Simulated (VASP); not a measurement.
# CaGa15As16 (a cell with a defect) in VASP: a series of runs, part 2 of 2

VASP 6.6.1.

## Step 4: Single point, PBE

Input file INCAR:

```
SYSTEM = CaGa15As16
PREC     = Accurate       ! precision mode
ENCUT    = 400            ! plane-wave cutoff, eV
EDIFF    = 1E-6           ! SCF threshold, eV
ISMEAR   = 0              ! smearing method
SIGMA    = 0.01           ! smearing width, eV
LREAL    = Auto         
LASPH    = .True.         ! aspherical terms in the spheres
NELM     = 120            ! most SCF steps
ALGO     = Normal         ! electronic algorithm
ISIF     = 2              ! what is computed and relaxed
LWAVE    = .False.        ! write WAVECAR
LCHARG   = .False.        ! write CHGCAR
GGA      = PE             ! functional
NELECT   = 286.0        
NBANDS   = 164            ! bands
GGA_COMPAT= .False.
```

Input file KPOINTS:

```
Automatic mesh
0
Gamma
  1 1 1
  0.25 0.25 0.25
```

Input file POSCAR:

```
CaGa15As16
1.0
   -5.6649742000      5.6649742000     -5.6649742000
    5.6649742000      5.6649742000      5.6649742000
    5.6649742000     -5.6649742000     -5.6649742000
Ga Ca As
15 1 16
Direct
   -0.0008985309     -0.0008985309     -0.0068216405
   -0.0059231096      0.2500000000      0.7508985309
   -0.0059231096      0.5008985309      0.5000000000
   -0.0008985309      0.7431783595      0.2491014691
    0.2500000000     -0.0059231096      0.7508985309
    0.2500000000      0.5008985309      0.2440768904
    0.2500000000      0.7500000000      0.0000000000
    0.5008985309     -0.0059231096      0.5000000000
    0.5008985309      0.2500000000      0.2440768904
    0.5059231096      0.5059231096      0.0068216405
    0.5059231096      0.7568216405      0.7559231096
    0.7431783595     -0.0008985309      0.2491014691
    0.7500000000      0.2500000000      0.0000000000
    0.7568216405      0.5059231096      0.7559231096
    0.7500000000      0.7500000000      0.5000000000
    0.2500000000      0.2500000000      0.5000000000
   -0.0019302809     -0.0019302809      0.7442006742
   -0.0265060411      0.2500000000      0.5000000000
   -0.0019302809      0.4942006742      0.2480697191
    0.0057993258      0.7538690449      0.0038690449
    0.2500000000     -0.0265060411      0.5000000000
    0.2500000000      0.2500000000      0.2234939589
    0.2500000000      0.5019302809     -0.0038690449
    0.2500000000      0.7461309551      0.7519302809
    0.4942006742     -0.0019302809      0.2480697191
    0.5019302809      0.2500000000     -0.0038690449
    0.5265060411      0.5265060411      0.7765060411
    0.5019302809      0.7461309551      0.5000000000
    0.7538690449      0.0057993258      0.0038690449
    0.7461309551      0.2500000000      0.7519302809
    0.7461309551      0.5019302809      0.5000000000
    0.7538690449      0.7538690449      0.2557993258
```

Run with:

```
$ cat potpaw_PBE.64/Ga_d/POTCAR potpaw_PBE.64/Ca_sv/POTCAR potpaw_PBE.64/As/POTCAR > POTCAR
$ mpirun -np 1 vasp_std > vasp.out
```

Run time: 7.4 min. Hardware: 1 thread of Intel Xeon 8259CL, shared host; peak memory 0.59 GiB.

It converged, with:

- Free energy: -124.2805 eV
- Largest force: 0.032 eV/Å

Forces in eV/Å, atoms in the order of the input:
```
Ga  -0.010  0.017  0.010
Ga   0.010 -0.010  0.017
Ga   0.010 -0.017  0.010
Ga  -0.010 -0.010 -0.017
Ga  -0.017 -0.010 -0.010
Ga  -0.017  0.010  0.010
Ga   0.000  0.000  0.000
Ga  -0.010 -0.017 -0.010
Ga  -0.010  0.010  0.017
Ga   0.010  0.017 -0.010
Ga   0.010  0.010 -0.017
Ga   0.017 -0.010  0.010
Ga   0.000  0.000  0.000
Ga   0.017  0.010 -0.010
Ga   0.000  0.000  0.000
Ca   0.000  0.000  0.000
As   0.010 -0.015 -0.010
As  -0.018  0.018 -0.018
As   0.010  0.010  0.015
As  -0.015 -0.010  0.010
As   0.018  0.018  0.018
As   0.018 -0.018 -0.018
As   0.015 -0.010 -0.010
As   0.015  0.010  0.010
As  -0.015  0.010 -0.010
As   0.010 -0.010 -0.015
As  -0.018 -0.018  0.018
As   0.010  0.015  0.010
As  -0.010 -0.010  0.015
As  -0.010  0.010 -0.015
As  -0.010  0.015 -0.010
As  -0.010 -0.015  0.010
```

Levels at points of the mesh, in eV from the Fermi level:
| k point | band 141 | band 142 | band 143 | band 144 | band 145 | band 146 |
| --- | --- | --- | --- | --- | --- | --- |
| (0.25, 0.25, 0.25) | -0.08 | -0.08 | -0.08 | 1.65 | 1.65 | 1.65 |

Caveat: the k points lie up to 0.78 Å⁻¹ apart; the cell carries a net charge on a neutralising background, which shifts energy and pressure; the cell is charged against a uniform background, so pressure and absolute levels hang on convention.

## Step 5: Single point, PBE

Input file INCAR:

```
ALGO = Normal
EDIFF = 1E-6
ENCUT = 400
GGA = PE
GGA_COMPAT = False
ISIF = 2
ISMEAR = 0
LASPH = True
LCHARG = True
LELF = True
LREAL = Auto
LVHAR = True
LWAVE = False
NBANDS = 164
NELECT = 286.0
NELM = 120
PREC = Accurate
SIGMA = 0.01
```

KPOINTS is that of step 4.

POSCAR: that of step 4 with these lines changed.

```diff
@@ -2,5 +2,5 @@
 1.0
-   -5.6649742000      5.6649742000     -5.6649742000
-    5.6649742000      5.6649742000      5.6649742000
-    5.6649742000     -5.6649742000     -5.6649742000
+   -5.6649742041      5.6649742041     -5.6649742041
+    5.6649742041      5.6649742041      5.6649742041
+    5.6649742041     -5.6649742041     -5.6649742041
 Ga Ca As
```

Potentials or basis: VASP PAW PBE potentials, release 64 (Ga_d, Ca_sv, As).

Run with:

```
$ cat potpaw_PBE.64/Ga_d/POTCAR potpaw_PBE.64/Ca_sv/POTCAR potpaw_PBE.64/As/POTCAR > POTCAR
$ mpirun -np 1 vasp_std > vasp.out
```

OUTCAR:

```text
EDIFF = 1E-6
   ENCUT = 400
   GGA = PE
   ISIF = 2
   ISMEAR = 0
   LASPH = True
   LREAL = Auto
   NELECT = 286.0
   NELM = 120
   PREC = Accurate

 ion  position               nearest neighbor table
   1  0.999  0.999  0.993-  22 2.40  17 2.44  20 2.46  29 2.46
   2  0.994  0.250  0.751-  18 2.40  30 2.44  23 2.46  17 2.46
   3  0.994  0.501  0.500-  18 2.40  31 2.44  24 2.46  19 2.46
[... 423 lines left out ...]
  -------------------------------------------------------------------------------------
  Total       32.2532931     32.2532931     32.2532931      0.0000000     -0.0000000      0.0000000
  in kB       71.0609231     71.0609231     71.0609231      0.0000000     -0.0000000      0.0000000
  external PRESSURE =      71.0609231 kB  Pullay stress =       0.0000000 kB

 VOLUME and BASIS-vectors are now :
 -----------------------------------------------------------------------------
  energy-cutoff  :      400.00
  volume of cell :      727.20
      direct lattice vectors                 reciprocal lattice vectors
    -5.664974204  5.664974204 -5.664974204     0.000000000  0.088261655 -0.088261655
     5.664974204  5.664974204  5.664974204     0.088261655  0.088261655  0.000000000
     5.664974204 -5.664974204 -5.664974204     0.088261655  0.000000000 -0.088261655

 POSITION                                       TOTAL-FORCE (eV/Angst)
 -----------------------------------------------------------------------------------
      5.62633      5.69344     -5.62633        -0.010358      0.016706      0.010358
      0.03864      2.79384     -8.46900         0.010358     -0.010358      0.016706
      0.03864      5.63651     -5.62633         0.010358     -0.016706      0.010358
     -0.03864      8.45882     -2.86095        -0.010358     -0.010358     -0.016706
      8.46900      2.79384     -0.03864        -0.016706     -0.010358     -0.010358
      2.80402      2.87113      0.03864        -0.016706      0.010358      0.010358
[... 24 lines left out ...]
      1.44910      4.23775     -4.21588        -0.010430      0.014930     -0.010430
      1.44910      7.09220     -1.44910        -0.010430     -0.014930      0.010430
 -----------------------------------------------------------------------------------
    total drift:                               -0.000087     -0.000114      0.000087

  FREE ENERGIE OF THE ION-ELECTRON SYSTEM (eV)
  ---------------------------------------------------
  free  energy   TOTEN  =      -124.2804969667 eV

  energy  without entropy=     -124.2804969667  energy(sigma->0) =     -124.28049697
```

OSZICAR:

```text
N       E                     dE             d eps       ncg     rms          rms(c)
DAV:   1     0.328901449532E+04    0.32890E+04   -0.99874E+04   336   0.209E+03
DAV:   2     0.587468789747E+03   -0.27015E+04   -0.26362E+04   352   0.613E+02
DAV:   3    -0.526856827803E+02   -0.64015E+03   -0.60176E+03   392   0.210E+02
DAV:   4    -0.123854315829E+03   -0.71169E+02   -0.69650E+02   416   0.655E+01
DAV:   5    -0.128263567973E+03   -0.44093E+01   -0.43910E+01   456   0.168E+01    0.127E+01
DAV:   6    -0.124582082547E+03    0.36815E+01   -0.80154E+00   448   0.142E+01    0.723E+00
DAV:   7    -0.124246781835E+03    0.33530E+00   -0.61837E+00   400   0.607E+00    0.256E+00
DAV:   8    -0.124253086648E+03   -0.63048E-02   -0.10083E+00   384   0.758E+00    0.107E+00
DAV:   9    -0.124276067599E+03   -0.22981E-01   -0.19459E-01   416   0.252E+00    0.339E-01
DAV:  10    -0.124277309298E+03   -0.12417E-02   -0.36145E-02   440   0.129E+00    0.185E-01
DAV:  11    -0.124280128257E+03   -0.28190E-02   -0.16210E-02   448   0.550E-01    0.678E-02
DAV:  12    -0.124280339179E+03   -0.21092E-03   -0.13891E-03   472   0.395E-01    0.339E-02
DAV:  13    -0.124280466771E+03   -0.12759E-03   -0.89366E-04   464   0.100E-01    0.114E-02
DAV:  14    -0.124280494072E+03   -0.27301E-04   -0.94866E-05   400   0.755E-02    0.896E-03
DAV:  15    -0.124280498134E+03   -0.40620E-05   -0.13803E-05   376   0.398E-02    0.399E-03
DAV:  16    -0.124280496833E+03    0.13012E-05   -0.69831E-06   368   0.170E-02    0.104E-03
DAV:  17    -0.124280496967E+03   -0.13401E-06   -0.10600E-06   200   0.604E-03
   1 F= -.12428050E+03 E0= -.12428050E+03  d E =-.425178E-26
```

Wall time 7.4 min (1 thread of Intel Xeon 8259CL, shared host); peak memory 0.59 GiB.

Results:

* Free energy: -124.2805 eV
* Largest force: 0.032 eV/Å

Forces in eV/Å, atoms in the order of the input:
```
Ga  -0.010  0.017  0.010
Ga   0.010 -0.010  0.017
Ga   0.010 -0.017  0.010
Ga  -0.010 -0.010 -0.017
Ga  -0.017 -0.010 -0.010
Ga  -0.017  0.010  0.010
Ga   0.000  0.000  0.000
Ga  -0.010 -0.017 -0.010
Ga  -0.010  0.010  0.017
Ga   0.010  0.017 -0.010
Ga   0.010  0.010 -0.017
Ga   0.017 -0.010  0.010
Ga   0.000  0.000  0.000
Ga   0.017  0.010 -0.010
Ga   0.000  0.000  0.000
Ca   0.000  0.000  0.000
As   0.010 -0.015 -0.010
As  -0.018  0.018 -0.018
As   0.010  0.010  0.015
As  -0.015 -0.010  0.010
As   0.018  0.018  0.018
As   0.018 -0.018 -0.018
As   0.015 -0.010 -0.010
As   0.015  0.010  0.010
As  -0.015  0.010 -0.010
As   0.010 -0.010 -0.015
As  -0.018 -0.018  0.018
As   0.010  0.015  0.010
As  -0.010 -0.010  0.015
As  -0.010  0.010 -0.015
As  -0.010  0.015 -0.010
As  -0.010 -0.015  0.010
```

Caveat: the k points lie up to 0.78 Å⁻¹ apart; the cell carries a net charge on a neutralising background, which shifts energy and pressure; the cell is charged against a uniform background, so pressure and absolute levels hang on convention.
